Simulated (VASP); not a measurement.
# MnNi3 (Pm-3m) in VASP: notebook

Runs on MnNi3. Level: r2SCAN. Tasks: single point.

Program: VASP 6.6.1. These are calculated values, not measurements. Logs are shortened: lines on timing, memory, paths and dates and some standing lists are left out, and cuts for length are marked.

## (1) The cell of the first run

The structure is cubic, space group Pm-3m (No. 221). The conventional cell has a = 3.401 Å, b = 3.401 Å, c = 3.401 Å, α = 90.00°, β = 90.00°, γ = 90.00°. Within 3.2 Å of Mn (site symmetry m-3m) lie 12 Ni at 2.40 Å. Ni (site symmetry 4/mmm) has 4 Mn at 2.40 Å and 8 Ni at 2.40 Å within 3.2 Å.

## (2) Single point, r2SCAN, collinear spin, ferromagnetic start (volume scaled by 0.88)

Contents of POSCAR:

```
MnNi3
1.0
    3.4010550688      0.0000000000      0.0000000000
    0.0000000000      3.4010550688      0.0000000000
    0.0000000000      0.0000000000      3.4010550688
Mn Ni
1 3
Direct
    0.0000000000      0.0000000000      0.0000000000
    0.0000000000      0.5000000000      0.5000000000
    0.5000000000      0.0000000000      0.5000000000
    0.5000000000      0.5000000000      0.0000000000
```

Contents of INCAR.step1:

```
  PREC = Accurate
  ENCUT = 520
  ISMEAR = 0
  SIGMA = 0.1
  LREAL = False
  LASPH = True
  NELM = 150
  ISPIN = 2
  MAGMOM = 3.9 0.82 0.82 0.82
  LMAXMIX = 4
  NBANDS = 34
  GGA = PE
  ALGO = Normal
  EDIFF = 1E-4
  LWAVE = True
  LCHARG = False
```

Contents of INCAR.step2:

```
  PREC = Accurate
  ENCUT = 520
  EDIFF = 1E-6
  ISMEAR = 0
  SIGMA = 0.1
  LREAL = False
  LASPH = True
  NELM = 150
  ALGO = Normal
  ISIF = 2
  LWAVE = False
  LCHARG = False
  ISPIN = 2
  MAGMOM = 3.9 0.82 0.82 0.82
  LORBIT = 11
  LMAXMIX = 4
  METAGGA = R2SCAN
  LMIXTAU = True
  NBANDS = 34
  ISTART = 1
```

Contents of KPOINTS:

```
regular mesh
0
Gamma
  12 12 12
```

Potentials or basis: VASP PAW PBE potentials, release 64 (Mn_pv, Ni).

Started as:

```bash
> cat potpaw_PBE.64/Mn_pv/POTCAR potpaw_PBE.64/Ni/POTCAR > POTCAR
> cp INCAR.step1 INCAR
> mpirun -np 1 vasp_std > vasp.out
> cp INCAR.step2 INCAR
> mpirun -np 1 vasp_std > vasp.out
```

OUTCAR:

```text
PREC = Accurate
   ENCUT = 520
   EDIFF = 1E-6
   ISMEAR = 0
   LREAL = False
   LASPH = True
   NELM = 150
   ISIF = 2
   ISPIN = 2
   LORBIT = 11
   METAGGA = R2SCAN
   ISTART = 1

 ion  position               nearest neighbor table
   1  0.000  0.000  0.000-   2 2.40   3 2.40   4 2.40   2 2.40   3 2.40   2 2.40   4 2.40   2 2.40
                             3 2.40   4 2.40   3 2.40   4 2.40
   2  0.000  0.500  0.500-   1 2.40   3 2.40   4 2.40   1 2.40   4 2.40   1 2.40   3 2.40   1 2.40
                             3 2.40   4 2.40   4 2.40   3 2.40
   3  0.500  0.000  0.500-   1 2.40   2 2.40   4 2.40   1 2.40   4 2.40   2 2.40   4 2.40   4 2.40
                             1 2.40   2 2.40   1 2.40   2 2.40
   4  0.500  0.500  0.000-   1 2.40   2 2.40   3 2.40   2 2.40   3 2.40   1 2.40   3 2.40   3 2.40
                             1 2.40   2 2.40   2 2.40   1 2.40

  LATTYP: Found a simple cubic cell.
 ALAT       =     3.4010550688

  Lattice vectors:

 A1 = (   3.4010550688,   0.0000000000,   0.0000000000)
 A2 = (   0.0000000000,   3.4010550688,   0.0000000000)
 A3 = (   0.0000000000,   0.0000000000,   3.4010550688)

Analysis of symmetry for initial positions (statically):
=====================================================================
 Subroutine PRICEL returns:
 Original cell was already a primitive cell.

 Routine SETGRP: Setting up the symmetry group for a
 simple cubic supercell.

 Subroutine GETGRP returns: Found 48 space group operations
 (whereof 48 operations were pure point group operations)
 out of a pool of 48 trial point group operations.

The static configuration has the point symmetry O_h .

Analysis of symmetry for dynamics (positions and initial velocities):
=====================================================================
 Subroutine PRICEL returns:
 Original cell was already a primitive cell.

 Routine SETGRP: Setting up the symmetry group for a
 simple cubic supercell.

 Subroutine GETGRP returns: Found 48 space group operations
 (whereof 48 operations were pure point group operations)
 out of a pool of 48 trial point group operations.

The dynamic configuration has the point symmetry O_h .

Analysis of structural, dynamic, and magnetic symmetry:
=====================================================================
 Subroutine PRICEL returns:
 Original cell was already a primitive cell.

 Routine SETGRP: Setting up the symmetry group for a
 simple cubic supercell.

 Subroutine GETGRP returns: Found 48 space group operations
 (whereof 48 operations were pure point group operations)
 out of a pool of 48 trial point group operations.

The overall configuration has the point symmetry O_h .

 Subroutine INISYM returns: Found 48 space group operations
 (whereof 48 operations are pure point group operations),
 and found     1 'primitive' translations

----------------------------------------------------------------------------------------

                                     Primitive cell

  volume of cell :      39.3406

  direct lattice vectors                    reciprocal lattice vectors
     3.401055069  0.000000000  0.000000000     0.294026406  0.000000000  0.000000000
     0.000000000  3.401055069  0.000000000     0.000000000  0.294026406  0.000000000
     0.000000000  0.000000000  3.401055069     0.000000000  0.000000000  0.294026406

  length of vectors
     3.401055069  3.401055069  3.401055069     0.294026406  0.294026406  0.294026406

  position of ions in fractional coordinates (direct lattice)
     0.000000000  0.000000000  0.000000000
     0.000000000  0.500000000  0.500000000
     0.500000000  0.000000000  0.500000000
     0.500000000  0.500000000  0.000000000

  ion indices of the primitive-cell ions
   primitive index   ion index
                 1           1
                 2           2
                 3           3
                 4           4

----------------------------------------------------------------------------------------

 KPOINTS: regular mesh

Automatic generation of k-mesh.
 Grid dimensions read from file:
 generate k-points for:   12   12   12

 Generating k-lattice:

  Cartesian coordinates                     Fractional coordinates (reciprocal lattice)
     0.024502201  0.000000000  0.000000000     0.083333333  0.000000000  0.000000000
     0.000000000  0.024502201  0.000000000     0.000000000  0.083333333  0.000000000
     0.000000000  0.000000000  0.024502201     0.000000000  0.000000000  0.083333333

  Length of vectors
     0.024502201  0.024502201  0.024502201

  Shift w.r.t. Gamma in fractional coordinates (k-lattice)
     0.000000000  0.000000000  0.000000000

 Subroutine IBZKPT returns following result:
 ===========================================

 Found     84 irreducible k-points:

 Following reciprocal coordinates:
            Coordinates               Weight
  0.000000  0.000000  0.000000      1.000000
  0.083333  0.000000  0.000000      6.000000
  0.166667  0.000000  0.000000      6.000000
  0.250000  0.000000  0.000000      6.000000
  0.333333  0.000000  0.000000      6.000000
  0.416667  0.000000  0.000000      6.000000
[... 16 lines left out ...]
  0.333333  0.333333  0.000000     12.000000
  0.416667  0.333333  0.000000     24.000000
 [... further k-points ...]
   k-points           NKPTS =     84   k-points in BZ     NKDIM =     84   number of bands    NBANDS=     34
   number of dos      NEDOS =    301   number of ions     NIONS =      4
   total plane-waves  NPLWV =  21952
   dimension x,y,z NGX =    28 NGY =   28 NGZ =   28
   dimension x,y,z NGXF=    56 NGYF=   56 NGZF=   56
   ions per type =               1   3
   NGX,Y,Z   is equivalent  to a cutoff of  13.69, 13.69, 13.69 a.u.
   NGXF,Y,Z  is equivalent  to a cutoff of  27.37, 27.37, 27.37 a.u.
 SYSTEM =  unknown system
   PREC   = accura    normal or accurate (medium, high low for compatibility)
   ISTART =      1    job   : 0-new  1-cont  2-samecut
   ICHARG =      0    charge: 1-file 2-atom 10-const
   ISPIN  =      2    spin polarized calculation?
   LNONCOLLINEAR =      F non collinear calculations
   LSORBIT =      F    spin-orbit coupling
   LASPH  =      T    aspherical Exc in radial PAW
   ENCUT  =  520.0 eV  38.22 Ry    6.18 a.u.   6.32  6.32  6.32*2*pi/ulx,y,z
   NELM   =    150;   NELMIN=  2; NELMDL=  0     # of ELM steps
   EDIFF  = 0.1E-05   stopping-criterion for ELM
   LREAL  =      F    real-space projection
[... 7 lines left out ...]
   TEBEG  =    0.0;   TEEND  =   0.0 temperature during run
   PSTRESS=    0.0 pullay stress
   NELECT =      43.0000    total number of electrons
   NUPDOWN=      -1.0000    fix difference up-down
   EMIN   =  10.00;   EMAX   =-10.00  energy-range for DOS
   EFERMI =   0.00;   METHOD = LEGACY
   ISMEAR =     0;   SIGMA  =   0.10  broadening in eV -4-tet -1-fermi 0-gaus
   EFERMI_NEDOS =   21; number of points for ismear=-14 and -15
   IALGO  =     38    algorithm
   IMIX   =      4    mixing-type and parameters
     AMIX     =   0.40;   BMIX     =  1.00
     AMIX_MAG =   1.60;   BMIX_MAG =  1.00
  volume/ion in A,a.u.               =       9.84        66.37
  Fermi-wavevector in a.u.,A,eV,Ry     =   1.686361  3.186761 38.692449  2.843815
  Thomas-Fermi vector in A             =   2.769040
   LORBIT       =     11    0 simple, 1 ext, 2 COOP (PROOUT), +10 PAW based schemes
   METAGGA = R2SCAN    functional components
   LHFCALC =     F    Hartree Fock is set to
   AEXX    =    0.0000 exact exchange contribution
   IVDW    =     0    specifies the selected vdW correction
   LEPSILON=     F    determine dielectric tensor
   LRPA    =     F    only Hartree local field effects (RPA)
 spin polarized calculation
 Gauss-broadening in eV      SIGMA  =   0.10
  energy-cutoff  :      520.00
  volume of cell :       39.34
 maximum number of plane-waves:      1080
 NGX is ok and might be reduce to    28
   NGX = 13   NGY = 13   NGZ = 13

 number of electron      43.0000010 magnetization       5.1722465

 Free energy of the ion-electron system (eV)
  ---------------------------------------------------
  ext. energy  EPLUGINS =         0.00000000
  ---------------------------------------------------
  free energy    TOTEN  =       -50.97622101 eV

  energy without entropy =      -50.96461691  energy(sigma->0) =      -50.97041896

 E-fermi :  11.0355     XC(G=0): -15.3007

 val. band max:       11.0332992169   @ k =   0.4167   0.3333   0.0833
 cond. band min:      11.0418908076   @ k =   0.5000   0.4167   0.4167
 fundamental gap:      0.0085915907
 Fermi energy:        11.0355047227

 spin component 1

 k-point     1 :       0.0000    0.0000    0.0000
  band No.  band energies     occupation
      1     -40.5155      1.00000
      2     -40.5155      1.00000
      3     -40.5155      1.00000
      4       1.1093      1.00000
      5       4.9333      1.00000
      6       4.9333      1.00000
[... 25 lines left out ...]
     32      26.9637      0.00000
     33      26.9637      0.00000
[... 797 lines left out ...]
      3     -40.5166      1.00000
      4       4.6586      1.00000
      5       5.8357      1.00000
      6       6.4042      1.00000
[... 25 lines left out ...]
     32      25.8026      0.00000
     33      26.9913      0.00000

 [... further k-points ...]

 spin component 2

 k-point     1 :       0.0000    0.0000    0.0000
  band No.  band energies     occupation
      1     -35.7430      1.00000
      2     -35.7430      1.00000
      3     -35.7430      1.00000
      4       0.8742      1.00000
      5       5.8705      1.00000
      6       6.0729      1.00000
[... 25 lines left out ...]
     32      27.0044      0.00000
     33      27.0044      0.00000
[... 797 lines left out ...]
      3     -35.7445      1.00000
      4       4.5983      1.00000
      5       6.1066      1.00000
      6       6.9994      1.00000
[... 25 lines left out ...]
     32      26.4095      0.00000
     33      27.6552      0.00000

 [... further k-points ...]

 [bands above 33 left out]

------------------------ aborting loop because EDIFF is reached ----------------------------------------

  FORCE on cell =-STRESS in cart. coord.  units (eV):
  Direction    XX          YY          ZZ          XY          YZ          ZX
  --------------------------------------------------------------------------------------
  -------------------------------------------------------------------------------------
  Total        8.0330303      8.0330303      8.0330303      0.0000000      0.0000000     -0.0000000
  in kB      327.1515586    327.1515586    327.1515586      0.0000000      0.0000000     -0.0000000
  external PRESSURE =     327.1515586 kB  Pullay stress =       0.0000000 kB

 VOLUME and BASIS-vectors are now :
 -----------------------------------------------------------------------------
  energy-cutoff  :      520.00
  volume of cell :       39.34
      direct lattice vectors                 reciprocal lattice vectors
     3.401055069  0.000000000  0.000000000     0.294026406  0.000000000  0.000000000
     0.000000000  3.401055069  0.000000000     0.000000000  0.294026406  0.000000000
     0.000000000  0.000000000  3.401055069     0.000000000  0.000000000  0.294026406

 POSITION                                       TOTAL-FORCE (eV/Angst)
 -----------------------------------------------------------------------------------
      0.00000      0.00000      0.00000         0.000000      0.000000      0.000000
      0.00000      1.70053      1.70053         0.000000      0.000000      0.000000
      1.70053      0.00000      1.70053         0.000000      0.000000      0.000000
      1.70053      1.70053      0.00000         0.000000      0.000000      0.000000
 -----------------------------------------------------------------------------------
    total drift:                                0.000000      0.000000      0.000000

  FREE ENERGIE OF THE ION-ELECTRON SYSTEM (eV)
  ---------------------------------------------------
  free  energy   TOTEN  =       -50.9762210055 eV

  energy  without entropy=      -50.9646169053  energy(sigma->0) =      -50.97041896

 total charge

# of ion       s       p       d       tot
------------------------------------------
    1        0.436   6.376   5.109  11.922
    2        0.589   0.669   8.401   9.658
    3        0.589   0.669   8.401   9.658
    4        0.589   0.669   8.401   9.658
--------------------------------------------------
tot          2.204   8.382  30.311  40.896

 magnetization (x)

# of ion       s       p       d       tot
------------------------------------------
    1        0.009   0.009   3.357   3.375
    2       -0.029  -0.071   0.701   0.601
    3       -0.029  -0.071   0.701   0.601
    4       -0.029  -0.071   0.701   0.601
--------------------------------------------------
tot         -0.079  -0.203   5.459   5.177
```

It took 7.6 min on 1 thread of Intel Xeon 6975P-C (Granite Rapids), shared host; peak memory 0.29 GiB.

Results:

```yaml
Free_energy: -50.9762 eV
Pressure: 32.7 GPa
Net_moment: 5.17 μB per cell
Site_moments: Mn +3.38; Ni +0.60 μB
Valence_electrons_inside_the_program's_atomic_spheres: Mn 11.92; Ni 9.66
```

Levels at points of the mesh, in eV from the Fermi level:
Spin up:
| k point | band 20 | band 21 | band 22 | band 23 | band 24 | band 25 | band 26 | band 27 | band 28 | band 29 |
| --- | --- | --- | --- | --- | --- | --- | --- | --- | --- | --- |
| (0.00, 0.00, 0.00) | -0.43 | -0.43 | 0.04 | 0.04 | 0.04 | 2.86 | 2.86 | 2.86 | 10.86 | 10.86 |
| (0.50, 0.00, 0.00) | -1.78 | -1.40 | -1.16 | -1.01 | -0.79 | 0.03 | 9.01 | 9.01 | 9.03 | 9.03 |
| (0.50, 0.50, 0.00) | -1.87 | -1.61 | -1.47 | -1.47 | 1.04 | 1.04 | 1.81 | 1.87 | 12.69 | 13.30 |
| (0.50, 0.50, 0.50) | -0.41 | -0.41 | -0.41 | -0.38 | -0.38 | -0.29 | -0.29 | -0.29 | 7.05 | 7.05 |
Spin down:
```csv
k point,band 15,band 16,band 17,band 18,band 19,band 20,band 21,band 22,band 23,band 24
"(0.00, 0.00, 0.00)",-0.67,0.34,0.79,0.79,0.79,2.72,2.72,2.73,2.73,2.73
"(0.50, 0.00, 0.00)",-1.51,-0.95,-0.95,-0.94,-0.38,0.79,1.38,1.38,2.18,2.68
"(0.50, 0.50, 0.00)",-1.48,-1.47,-1.47,-1.18,-0.98,-0.40,1.89,1.89,2.09,2.09
"(0.50, 0.50, 0.50)",-1.44,-0.84,-0.43,-0.43,-0.43,0.48,0.48,0.48,2.29,2.29
```

Caveat: the PAW data sets were made with another functional, which shifts forces and pressure a little.

(Part 1 of 2 ends here.)
